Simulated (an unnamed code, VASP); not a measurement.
# GaAs in two plane-wave programs, part 2 of 2

Aim: how closely do two programs agree when they are given the same cell, functional and k mesh? The cell is taken from a series of runs on this material, whose earlier steps may have relaxed, scaled, displaced or heated it; both programs get it as it stands.

VASP 6.6.1 and the unnamed code.

So far: Starting point; VASP: zone-centre phonons, PBE.

### Step 3. The unnamed code: zone-centre phonons, PBE

Level of this step: the unnamed code beside VASP: Kohn-Sham DFT, plane waves, PBE (unnamed code).

The unnamed code runs on its PAW soft_1 files.

The same cell, functional, mesh and smearing now go to the unnamed code, which takes its cutoff from its data sets.

Contents of input.yaml:

```yaml
crystal:
  lattice:
    - [-0.0293080094, 2.8447962462, 2.8965174062]
    - [2.8447962462, -0.0293080094, 2.8965174062]
    - [2.8154882368, 2.8154882368, 0.0]
  atoms:
    - { symbol: Ga, position: [0.0013259244, 0.0013259244, -0.0013259244] }
    - { symbol: As, position: [0.7486740756, 0.7486740756, 0.7513259244] }
kpoints:
  mp_grid: { grid: [12, 12, 12] }
hamiltonian:
  xc: pbe
  pseudopotentials: { kind: paw, paw: { folder: soft_1 } }
scf:
  occupations: { method: gaussian, width: 0.02 }
output:
  eigenvalues: true
phonons:
  method: dfpt
```

Launch:

```sh
$ dft run input.yaml --threads 4 --pin off --max-ram 10240MiB --backend cpu --events-out ev --progress --plain --runs-dir out
```

Numbers of over 12 decimals in the logs are rounded to 6 here.

What it wrote:

```text
zone centre: on kpoints.mp_grid the ground state, and the responses unless they are solved on pairs of k-points, stand on 476 of the mesh's 1728 k-points, reduced under 2 symmetry operations, with k and −k counted as one. Each operation leaves every solved displacement unchanged or reverses it
Engine: dft, aarch64-unknown-linux-gnu
Pseudopotentials: kind: paw
Pseudopotential: Ga, paw, valence charge 13, recommended cutoff 420 eV (normal), soft_1/Ga.paw
Pseudopotential: As, paw, valence charge 15, recommended cutoff 420 eV (normal), soft_1/As.paw
Functional definition: PBE
  parameter kappa = 0.804
  parameter beta = 0.066725
  exchange = pbe_x(kappa = kappa, mu = beta*pi^2/3)
  correlation = pbe_c(beta = beta)
Crystal: 2 atoms, lattice volume = 46.877 Å³
Basis set: ecut = 420 eV, 925 PW (Γ), exchange–correlation on 60×60×60 points (8 copies of the dense FFT grid, shifted against one another)
Bands: 18, of which v1, the nominal top of the filled ones, is band 14 counted from 1 (13 counted from 0)
Symmetry: 4 space group operations
k-points: 476 of 1728 (irreducible under 2 space group operations, time reversal used)
Non-local potential: Ga, projectors of the file, l = 0: 2, l = 1: 2, l = 2: 3, l = 3: 1
Non-local potential: As, projectors of the file, l = 0: 2, l = 1: 2, l = 2: 3, l = 3: 1
PAW form: soft (Blöchl's): semilocal exchange-correlation on the pseudo side does not see the compensation charge
PAW one-centre angular grid: Ga, 590 points (default); XC on 64 Gauss nodes
PAW one-centre angular grid: As, 590 points (default); XC on 64 Gauss nodes
Initial density: superposition of atomic densities (chi_scale 0.1, normalization cell, long waves kept (reshape's long-wave potential 0.00 eV rms))
Initial wavefunctions: pseudopotential atomic-orbital guess
Functional: x = pbe(κ = 0.804, μ = 0.219515), c = pbe(β = 0.066725)
SCF iter   1: F=—  HF=-8639.949651 eV  |F-HF|=—  |Δ(HF+E_count)|=         —  Δρ=4.24e-2  dr2=4.66e-1  ethr=3.10e-3  ⟨swp⟩=6.0  Hψ=40724  notcnv=0
preconditioner: auto → none  [insulator: Δε(μ)=0.139 eV  Ē_g=15.558 eV  σ=0.020 eV  W_gap=1.00  n_scr=14 (ndim 8)  ℏωp=23.0 eV  f_vac=0.004  D(μ)=0.00/eV (n_scr^D=0)  ε∞_Penn≈3.2]
SCF iter   2: F=—  HF=-8639.880275 eV  |F-HF|=—  |Δ(HF+E_count)|=   6.94e-2  Δρ=1.81e-2  dr2=8.62e-2  ethr=1.66e-3  ⟨swp⟩=2.0  Hψ=14280  notcnv=0
SCF iter   3: F=—  HF=-8639.875249 eV  |F-HF|=—  |Δ(HF+E_count)|=   5.03e-3  Δρ=6.08e-3  dr2=1.07e-2  ethr=3.08e-4  ⟨swp⟩=2.0  Hψ=14761  notcnv=0
SCF iter   4: F=—  HF=-8639.866591 eV  |F-HF|=—  |Δ(HF+E_count)|=   8.66e-3  Δρ=8.76e-4  dr2=1.24e-4  ethr=3.83e-5  ⟨swp⟩=3.0  Hψ=15657  notcnv=0
SCF iter   5: F=—  HF=-8639.866677 eV  |F-HF|=—  |Δ(HF+E_count)|=   8.59e-5  Δρ=2.38e-4  dr2=1.93e-5  ethr=4.41e-7  ⟨swp⟩=2.0  Hψ=15232  notcnv=0
SCF iter   6: F=—  HF=-8639.866680 eV  |F-HF|=—  |Δ(HF+E_count)|=   2.58e-6  Δρ=6.68e-5  dr2=1.25e-6  ethr=6.89e-8  ⟨swp⟩=2.0  Hψ=15232  notcnv=0
SCF iter   7: F=—  HF=-8639.866680 eV  |F-HF|=—  |Δ(HF+E_count)|=   2.87e-7  Δρ=1.03e-5  dr2=3.73e-8  ethr=4.47e-9  ⟨swp⟩=2.0  Hψ=15232  notcnv=0
SCF iter   8: F=—  HF=-8639.866680 eV  |F-HF|=—  |Δ(HF+E_count)|=   6.19e-8  Δρ=2.32e-6  dr2=1.79e-9  ethr=1.33e-10  ⟨swp⟩=2.0  Hψ=15232  notcnv=0
SCF iter   9: F=—  HF=-8639.866680 eV  |F-HF|=—  |Δ(HF+E_count)|=   1.48e-9  Δρ=5.46e-7  dr2=1.18e-10  ethr=6.39e-12  ⟨swp⟩=2.0  Hψ=15232  notcnv=0
SCF iter  10: F=-8639.866680 eV  HF=-8639.866680 eV  |F-HF|=1.82e-12  |Δ(HF+E_count)|=  4.15e-10  Δρ=7.19e-8  dr2=3.61e-12  ethr=1.00e-12  ⟨swp⟩=6.0  Hψ=38771  notcnv=0
SCF 1 converged in 10 iterations: F = -8639.866680 eV  dr2 = 3.61e-12
  greatest PAW one-centre occupation: 0.999 electrons in one spin orbital (limit 2), on the As atom at site 1 (counted from 0), in its partial waves of l = 2
DFPT response loops at Γ: preconditioner auto → none (the input reference at scf.mixing.eps_inf says where Resta's filter doesn't serve); β = 0.50; Broyden in place of MSR1
SCF converged after 10 iterations
Free energy (F): -8639.866680 eV
Harris-Foulkes:  -8639.866680 eV  (|F-HF|=1.82e-12)
Internal energy: -8639.866680 eV  (E = F + TS)
E sigma→0 (E₀):  -8639.866680 eV
Fermi energy:    7.618010 eV
--- Per-component energies (eV) ---
  E_band       = -330.856625
  E_kinetic    = 208.922505
  E_local      = -3711.431262  (includes V_loc(G=0)·N_el)
  E_nonlocal   = -486.430133
  E_hartree    = 2153.186202
  E_xc         = -133.502803
  E_vxc        = -129.416874  (∫ρ·V_xc dr)
  E_paw        = -4004.710280  (= ΣΔE_a)
  E_vpaw       = -518.873039  (= ΣTr[D̂ρ^β])
  E_aug_tail   = -0.000215  (compensation charges beyond the density's cutoff)
  E_ewald      = -2665.900694
  E_smearing   = -0.000000  (= −TS)
  E_closure    = 0.000000  (closes the sum)
  Σ components = -8639.866680   (vs F -8639.866680, Δ=0.00e0)
--- Band table (eV; the first three rows and the last of 476) ---
  k-point 0: bands = [... 10 lower, -5.0257, 7.3630, 7.4002, 7.5545, 7.6815, 11.0499, 11.2172, 11.2692]
  k-point 1: bands = [... 10 lower, -4.9467, 6.2218, 7.2961, 7.3204, 8.5828, 11.2169, 11.3310, 11.4400]
  k-point 2: bands = [... 10 lower, -4.7167, 4.7927, 7.0473, 7.0506, 8.8689, 11.6013, 11.6916, 12.1181]
  k-point 475: bands = [... 10 lower, -2.7285, 0.7342, 4.8591, 5.0901, 8.9611, 9.3278, 17.2784, 17.3628]
--- Phonons (Γ-DFPT): 4 representative perturbations + reference, on 476 of 1728 k-points (Σ response iterations 12) ---
  k mesh reduced under 2 symmetry operations, with k and −k counted as one. Each operation leaves every solved displacement unchanged or reverses it
  ASR residual: 1.958e-5 → 0.000e0 eV/Å²; symmetrization residual: 2.391e-6 eV/Å²
  ASR residual per site (eV/Å²): 1.15e-5 1.96e-5
  Γ frequencies (cm⁻¹): 0.00 0.00 0.00 252.20 255.64 257.91
  non-analytic LO–TO correction: not included (Born effective charges unavailable; polar crystals: no LO–TO splitting at Γ)
```

It took 44 s on 4 threads of Arm Neoverse V2, shared host; peak memory 1.4 GiB.

Reading the cycles: dr2 is the Hartree energy of the density residual (eV), the measure of convergence; HF is the Harris–Foulkes estimate of the energy, which meets the free energy F at convergence.

### Step 4. Side by side

Known differences besides the potentials themselves: the data sets hold 28 valence electrons in the unnamed code (on its PAW soft_1 files) and 18 in VASP; the cutoff is 420 eV in the unnamed code and 500 eV in VASP. Total energies have different zeros and are not compared.

Both answers:

| quantity | unnamed code | VASP | difference |
| --- | --- | --- | --- |
| optical mode 1 (cm⁻¹) | 252.2 | 252.9 | -0.27 % |
| optical mode 2 (cm⁻¹) | 255.6 | 256.4 | -0.30 % |
| optical mode 3 (cm⁻¹) | 257.9 | 258.5 | -0.23 % |

Modes are paired by rising frequency, not by their patterns, so a pair may set unlike modes beside each other; they are those without the splitting of longitudinal modes.

### Step 5. Outcome

```yaml
r_m_s_difference_of_the_optical_zone_centre_modes_each_program_s_sorted_by_frequency_zone_centre_phonons_pbe: 0.69 cm⁻¹
```

The r.m.s. difference of the optical zone-centre modes, each program's sorted by frequency is 0.69 cm⁻¹ (zone-centre phonons, PBE). The data sets hold unlike numbers of valence electrons (28 in the unnamed code and 18 in VASP), so part of the differences may come from the potentials. How closely two codes agree says nothing of how well the functional describes the real material.

[Lines on the potential files, build, host, timing and source positions are cut from VASP's logs without a mark.]

[Logs are printed without paths, hosts, clocks, repeated set-up lines and the standing remarks that a program may print on its own settings, such as how far it seeks lower states.]

[Hosts, paths, dates, database ids (printed as entryN), source tags and the programs' standing remarks are cut or masked in the printed files.]

[VASP runs that did not converge can be left out without a line of their own.]
